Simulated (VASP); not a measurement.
TlCu2S2 (Thalcusite):

```xyz
5
Lattice="-1.8885 1.8885 6.6895 1.8885 -1.8885 6.6895 1.8885 1.8885 -6.6895" Properties=species:S:1:pos:R:3 pbc="T T T"
Tl    0.0000    0.0000    0.0000
Cu    1.8885    0.0000    3.3448
Cu    0.0000    1.8885    3.3448
S     0.0000    0.0000    8.5626
S     0.0000    0.0000    4.8165
```

Base run:

```yaml
Program: VASP 6.6.1
Functional: revPBE
Potentials_or_basis: VASP PAW PBE potentials, release 64 (Tl_d, Cu, S)
Cutoff: 520 eV
k_mesh: 7 × 7 × 7
Occupations: fermi-dirac, width 0.05 eV
Spin: no spin polarisation
```

Its results: pressure 1.7 GPa; largest force 0.648 eV/Å.

**Question.** The run is repeated on the same cell with these changes: functional from revPBE to AM05. What comes out?

**Answer.** Pressure -4.1 GPa; largest force 1.002 eV/Å.

AM05 binds more tightly than revPBE, so the same cell stands under less pressure.

Caveats: the PAW data sets were made with another functional, which shifts forces and pressure a little; the run has no spin polarisation.

Wall times with 5 atoms in the input: revPBE band structure, 14 min; AM05 band structure, 14 min. They ran on one MPI rank of Intel Xeon 6975P-C (Granite Rapids). Launch command: `mpirun -np 1 vasp_std > vasp.out`. This isn't a like-for-like benchmark. The hosts were shared with other jobs.
